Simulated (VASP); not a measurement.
# MnCl2 (R-3m) in VASP: notebook

MnCl2 is run at these levels: PBEsol; tasks: single point.

Everything below comes from runs of VASP 6.6.1. Logs are shortened: lines on timing, memory, paths and dates and some standing lists are left out, and cuts for length are marked.

### Step 1. The cell of the first run

Symmetry: R-3m, No. 166, trigonal system. The conventional cell has a = 3.450 Å, b = 3.450 Å, c = 16.352 Å, α = 90.00°, β = 90.00°, γ = 120.00°. Mn (site symmetry -3m) has 6 Cl at 2.41 Å within 3.2 Å. Cl (site symmetry 3m) has 3 Mn at 2.41 Å within 3.2 Å.

### Step 2. Single point, PBEsol, collinear spin, ferromagnetic start (18.73 Å³/atom)

INCAR reads:

```
ALGO = Normal
EDIFF = 1E-6
ENCUT = 520
GGA = PS
ISIF = 2
ISMEAR = -1
ISPIN = 2
LASPH = T
LCHARG = F
LMAXMIX = 4
LORBIT = 11
LREAL = F
LWAVE = F
MAGMOM = 4 0 0
NBANDS = 24
NELM = 150
PREC = Accurate
SIGMA = 0.08
```

KPOINTS reads:

```
k-points
0
Gamma
  9 9 9
```

POSCAR reads:

```
MnCl2
1.0
    1.7250298691      0.9959464593      5.4505827118
   -1.7250298691      0.9959464593      5.4505827118
    0.0000000000     -1.9918929186      5.4505827118
Mn Cl
1 2
Direct
    0.0000000000      0.0000000000      0.0000000000
    0.2500000000      0.2500000000      0.2500000000
    0.7500000000      0.7500000000      0.7500000000
```

Potentials or basis: VASP PAW PBE potentials, release 64 (Mn_pv, Cl).

Run with:

```bash
$ cat potpaw_PBE.64/Mn_pv/POTCAR potpaw_PBE.64/Cl/POTCAR > POTCAR
$ mpirun -np 1 vasp_std > vasp.out
```

OUTCAR:

```text
EDIFF = 1E-6
   ENCUT = 520
   GGA = PS
   ISIF = 2
   ISMEAR = -1
   ISPIN = 2
   LASPH = T
   LORBIT = 11
   LREAL = F
   NELM = 150
   PREC = Accurate

 ion  position               nearest neighbor table
   1  0.000  0.000  0.000-   3 2.41   3 2.41   2 2.41   2 2.41   3 2.41   2 2.41
   2  0.250  0.250  0.250-   1 2.41   1 2.41   1 2.41
   3  0.750  0.750  0.750-   1 2.41   1 2.41   1 2.41

  LATTYP: Found a trigonal (rhomboedric) cell.
 ALAT       =     5.8031447765
 COS(alpha) =     0.8232756376

  Lattice vectors:

 A1 = (   1.7250298691,   0.9959464593,   5.4505827118)
 A2 = (  -1.7250298691,   0.9959464593,   5.4505827118)
 A3 = (   0.0000000000,  -1.9918929186,   5.4505827118)

Analysis of symmetry for initial positions (statically):
=====================================================================
 Subroutine PRICEL returns:
 Original cell was already a primitive cell.

 Routine SETGRP: Setting up the symmetry group for a
 trigonal (rhombohedral) supercell.

 Subroutine GETGRP returns: Found 12 space group operations
 (whereof 12 operations were pure point group operations)
 out of a pool of 12 trial point group operations.

The static configuration has the point symmetry D_3d.

Analysis of symmetry for dynamics (positions and initial velocities):
=====================================================================
 Subroutine PRICEL returns:
 Original cell was already a primitive cell.

 Routine SETGRP: Setting up the symmetry group for a
 trigonal (rhombohedral) supercell.

 Subroutine GETGRP returns: Found 12 space group operations
 (whereof 12 operations were pure point group operations)
 out of a pool of 12 trial point group operations.

The dynamic configuration has the point symmetry D_3d.

Analysis of structural, dynamic, and magnetic symmetry:
=====================================================================
 Subroutine PRICEL returns:
 Original cell was already a primitive cell.

 Routine SETGRP: Setting up the symmetry group for a
 trigonal (rhombohedral) supercell.

 Subroutine GETGRP returns: Found 12 space group operations
 (whereof 12 operations were pure point group operations)
 out of a pool of 12 trial point group operations.

The overall configuration has the point symmetry D_3d.

 Subroutine INISYM returns: Found 12 space group operations
 (whereof 12 operations are pure point group operations),
 and found     1 'primitive' translations

[... 116 lines left out ...]
     AMIX_MAG =   1.60;   BMIX_MAG =  1.00
  volume/ion in A,a.u.               =      18.73       126.39
  Fermi-wavevector in a.u.,A,eV,Ry     =   1.282293  2.423182 22.371712  1.644274
  Thomas-Fermi vector in A             =   2.414613
   LORBIT       =     11    0 simple, 1 ext, 2 COOP (PROOUT), +10 PAW based schemes
   GGA     = PS    functional components
   LHFCALC =     F    Hartree Fock is set to
   AEXX    =    0.0000 exact exchange contribution
   IVDW    =     0    specifies the selected vdW correction
   LEPSILON=     F    determine dielectric tensor
   LRPA    =     F    only Hartree local field effects (RPA)
 spin polarized calculation
  energy-cutoff  :      520.00
  volume of cell :       56.19
 maximum number of plane-waves:      1537
 NGX is ok and might be reduce to    48
   NGX = 21   NGY = 21   NGZ = 21

 number of electron      26.9999998 magnetization       4.9976385

 Free energy of the ion-electron system (eV)
  ---------------------------------------------------
  ext. energy  EPLUGINS =         0.00000000
  ---------------------------------------------------
  free energy    TOTEN  =       -16.44381236 eV

  energy without entropy =      -16.44265196  energy(sigma->0) =      -16.44323216

 E-fermi :   5.3046     XC(G=0): -10.1615

 val. band max:        4.9598605655   @ k =   0.4444   0.4444   0.0000
 cond. band min:       5.5564902693   @ k =  -0.4444  -0.4444   0.1111
 fundamental gap:      0.5966297038
 Fermi energy:         5.3046493703

 spin component 1

 k-point     1 :       0.0000    0.0000    0.0000
  band No.  band energies     occupation
      1     -44.9633      1.00000
      2     -44.9613      1.00000
      3     -44.9613      1.00000
      4     -12.1354      1.00000
      5     -10.8739      1.00000
      6      -2.0725      1.00000
[... 637 lines left out ...]
     23      17.2123      0.00000
     24      19.6264      0.00000

 [... further k-points ...]

 spin component 2

 k-point     1 :       0.0000    0.0000    0.0000
  band No.  band energies     occupation
      1     -40.3354      1.00000
      2     -40.3354      1.00000
      3     -40.3283      1.00000
      4     -11.8653      1.00000
      5     -10.6471      1.00000
      6      -1.5411      1.00000
[... 637 lines left out ...]
     23      17.5634      0.00000
     24      20.1335      0.00000

 [... further k-points ...]
[... 5 lines left out ...]
  --------------------------------------------------------------------------------------
  -------------------------------------------------------------------------------------
  Total        3.5244649      3.5244649      3.1262769      0.0000000      0.0000000      0.0000000
  in kB      100.5025261    100.5025261     89.1479224      0.0000000      0.0000000      0.0000000
  external PRESSURE =      96.7176582 kB  Pullay stress =       0.0000000 kB

 VOLUME and BASIS-vectors are now :
 -----------------------------------------------------------------------------
  energy-cutoff  :      520.00
  volume of cell :       56.19
      direct lattice vectors                 reciprocal lattice vectors
     1.725029869  0.995946459  5.450582712     0.289850054  0.167345006  0.061155541
    -1.725029869  0.995946459  5.450582712    -0.289850054  0.167345006  0.061155541
     0.000000000 -1.991892919  5.450582712     0.000000000 -0.334690013  0.061155541

 POSITION                                       TOTAL-FORCE (eV/Angst)
 -----------------------------------------------------------------------------------
      0.00000      0.00000      0.00000        -0.000000      0.000000      0.000000
      0.00000      0.00000      4.08794         0.000000      0.000000     -0.604522
      0.00000      0.00000     12.26381         0.000000     -0.000000      0.604522
 -----------------------------------------------------------------------------------
    total drift:                               -0.000000     -0.000000      0.000000

  FREE ENERGIE OF THE ION-ELECTRON SYSTEM (eV)
  ---------------------------------------------------
  free  energy   TOTEN  =       -16.4438123613 eV

  energy  without entropy=      -16.4426519555  energy(sigma->0) =      -16.44323216

 total charge

# of ion       s       p       d       tot
------------------------------------------
    1        0.231   6.218   4.992  11.440
    2        1.593   3.536   0.000   5.129
    3        1.593   3.536   0.000   5.129
--------------------------------------------------
tot          3.418  13.289   4.992  21.698

 magnetization (x)

# of ion       s       p       d       tot
------------------------------------------
    1        0.029   0.029   4.302   4.360
    2        0.011   0.119   0.000   0.130
    3        0.011   0.119   0.000   0.130
--------------------------------------------------
tot          0.051   0.267   4.302   4.619
```

OSZICAR:

```text
N       E                     dE             d eps       ncg     rms          rms(c)
DAV:   1     0.244472740519E+03    0.24447E+03   -0.13935E+04  8272   0.111E+03
DAV:   2    -0.649852655097E+00   -0.24512E+03   -0.23148E+03  9168   0.317E+02
DAV:   3    -0.168683044830E+02   -0.16218E+02   -0.16075E+02 10328   0.873E+01
DAV:   4    -0.171005183824E+02   -0.23221E+00   -0.23210E+00  9192   0.112E+01
DAV:   5    -0.171048570988E+02   -0.43387E-02   -0.43385E-02 10416   0.162E+00    0.154E+01
DAV:   6    -0.164365652893E+02    0.66829E+00   -0.47311E+00  9480   0.235E+01    0.128E+01
DAV:   7    -0.164405289346E+02   -0.39636E-02   -0.51950E-01  9248   0.734E+00    0.779E+00
DAV:   8    -0.164472752478E+02   -0.67463E-02   -0.66628E-02 10080   0.234E+00    0.337E+00
DAV:   9    -0.164427158111E+02    0.45594E-02   -0.13945E-02 10368   0.124E+00    0.414E-01
DAV:  10    -0.164438052652E+02   -0.10895E-02   -0.29583E-03  9608   0.377E-01    0.183E-01
DAV:  11    -0.164437992332E+02    0.60319E-05   -0.34368E-04  9488   0.145E-01    0.774E-02
DAV:  12    -0.164438073317E+02   -0.80985E-05   -0.11599E-04  9464   0.686E-02    0.461E-02
DAV:  13    -0.164438099980E+02   -0.26662E-05   -0.85047E-06  9784   0.265E-02    0.218E-02
DAV:  14    -0.164438116296E+02   -0.16316E-05   -0.43856E-06  9032   0.144E-02    0.733E-03
DAV:  15    -0.164438123613E+02   -0.73169E-06   -0.56953E-07  6360   0.575E-03
   1 F= -.16443812E+02 E0= -.16443232E+02  d E =-.116041E-02  mag=     4.9976
```

stdout:

```text
POSCAR found type information on POSCAR MnCl
 POSCAR found :  2 types and       3 ions
 scaLAPACK will be used
 -----------------------------------------------------------------------------
|                                                                             |
|                                                                             |
|     You enforced a specific xc type in the INCAR file but a different       |
|     I HOPE YOU KNOW WHAT YOU ARE DOING!                                     |
|                                                                             |
 -----------------------------------------------------------------------------

 LDA part: xc-table for (Slater+PW92), standard interpolation
 POSCAR, INCAR and KPOINTS ok, starting setup
 FFT: planning ... GRIDC
 FFT: planning ... GRID_SOFT
 FFT: planning ... GRID
 WAVECAR not read
 entering main loop
```

Wall time 5.4 min (1 thread of Intel Xeon 6975P-C (Granite Rapids), shared host); peak memory 0.49 GiB.

Results:

| Quantity | Value |
| --- | --- |
| Free energy | -16.4438 eV |
| Pressure | 9.7 GPa |
| Largest force | 0.605 eV/Å |
| Band gap on the k mesh | 0.60 eV (least direct gap 0.62 eV) |
| Net moment | 5.00 μB per cell |
| Site moments | Mn +4.36; Cl +0.13 μB |
| Valence electrons inside the program's atomic spheres | Mn 11.44; Cl 5.13 |

Forces in eV/Å, atoms in the order of the input:
```
Mn   0.000  0.000  0.000
Cl   0.000  0.000 -0.605
Cl   0.000  0.000  0.605
```

Levels at points of the mesh, in eV from the valence-band top:
Spin up:
| k point | band 14 | band 15 | band 16 | band 17 | band 18 | band 19 |
| --- | --- | --- | --- | --- | --- | --- |
| (0.00, 0.00, 0.00) | -2.17 | -0.23 | -0.23 | 3.54 | 4.50 | 8.07 |
Spin down:
```csv
k point,band 7,band 8,band 9,band 10,band 11,band 12,band 13,band 14,band 15,band 16
"(0.00, 0.00, 0.00)",-3.91,-3.91,-2.49,-2.49,-2.20,1.28,1.28,1.65,2.74,2.74
```

Caveat: the cell stands under pressure; the PAW data sets were made with another functional, which shifts forces and pressure a little; an odd mesh through Γ misses points on the zone boundary, where band edges can lie; a cell with one magnetic atom can't hold antiferromagnetic order, which such compounds often take.

### Step 3. Single point, PBEsol, collinear spin, ferromagnetic start (27.41 Å³/atom)

This run uses another cell than the first one, of 27.41 Å³/atom.

INCAR reads:

```
PREC = Accurate
ENCUT = 520
EDIFF = 1E-6
ISMEAR = -1
SIGMA = 0.08
LREAL = False
LASPH = True
NELM = 150
ALGO = Normal
ISIF = 2
LWAVE = False
LCHARG = False
ISPIN = 2
MAGMOM = 4 0 0
LORBIT = 11
LMAXMIX = 4
GGA = PS
NBANDS = 24
```

KPOINTS reads:

```
Automatic mesh
0
Gamma
  9 9 9
```

POSCAR reads:

```
MnCl2
1.0
    1.9584797430      1.1307288068      6.1882150678
   -1.9584797430      1.1307288068      6.1882150678
    0.0000000000     -2.2614576136      6.1882150678
Mn Cl
1 2
Direct
    0.0000000000      0.0000000000      0.0000000000
    0.2500000000      0.2500000000      0.2500000000
    0.7500000000      0.7500000000      0.7500000000
```

Potentials or basis: VASP PAW PBE potentials, release 64 (Mn_pv, Cl).

Run with:

```bash
$ cat potpaw_PBE.64/Mn_pv/POTCAR potpaw_PBE.64/Cl/POTCAR > POTCAR
$ mpirun -np 1 vasp_std > vasp.out
```

It took 8.2 min on 1 thread of Oxide Virtual Turin-like, shared host; peak memory 0.56 GiB.

Results (log left out):

```yaml
Free_energy: -16.0818 eV
Pressure: -8.0 GPa
Largest_force: 1.365 eV/Å
Band_gap_on_the_k_mesh: 2.19 eV (least direct gap 2.23 eV)
Net_moment: 5.00 μB per cell
Site_moments: Mn +4.52; Cl +0.07 μB
Valence_electrons_inside_the_program's_atomic_spheres: Mn 11.12; Cl 5.04
```

Forces on the atoms (eV/Å):
```
Mn   0.000  0.000  0.000
Cl   0.000  0.000  1.365
Cl   0.000  0.000 -1.365
```

Levels at points of the mesh, in eV from the valence-band top:
Spin up:
```csv
k point,band 14,band 15,band 16,band 17,band 18,band 19
"(0.00, 0.00, 0.00)",-0.98,-0.06,-0.06,2.88,5.52,8.55
```
Spin down:
```csv
k point,band 7,band 8,band 9,band 10,band 11,band 12,band 13,band 14,band 15,band 16
"(0.00, 0.00, 0.00)",-1.72,-1.72,-1.05,-1.05,-0.87,2.47,2.47,2.60,3.09,3.09
```

Caveat: the cell stands under tension; the PAW data sets were made with another functional, which shifts forces and pressure a little; an odd mesh through Γ misses points on the zone boundary, where band edges can lie; a cell with one magnetic atom can't hold antiferromagnetic order, which such compounds often take.
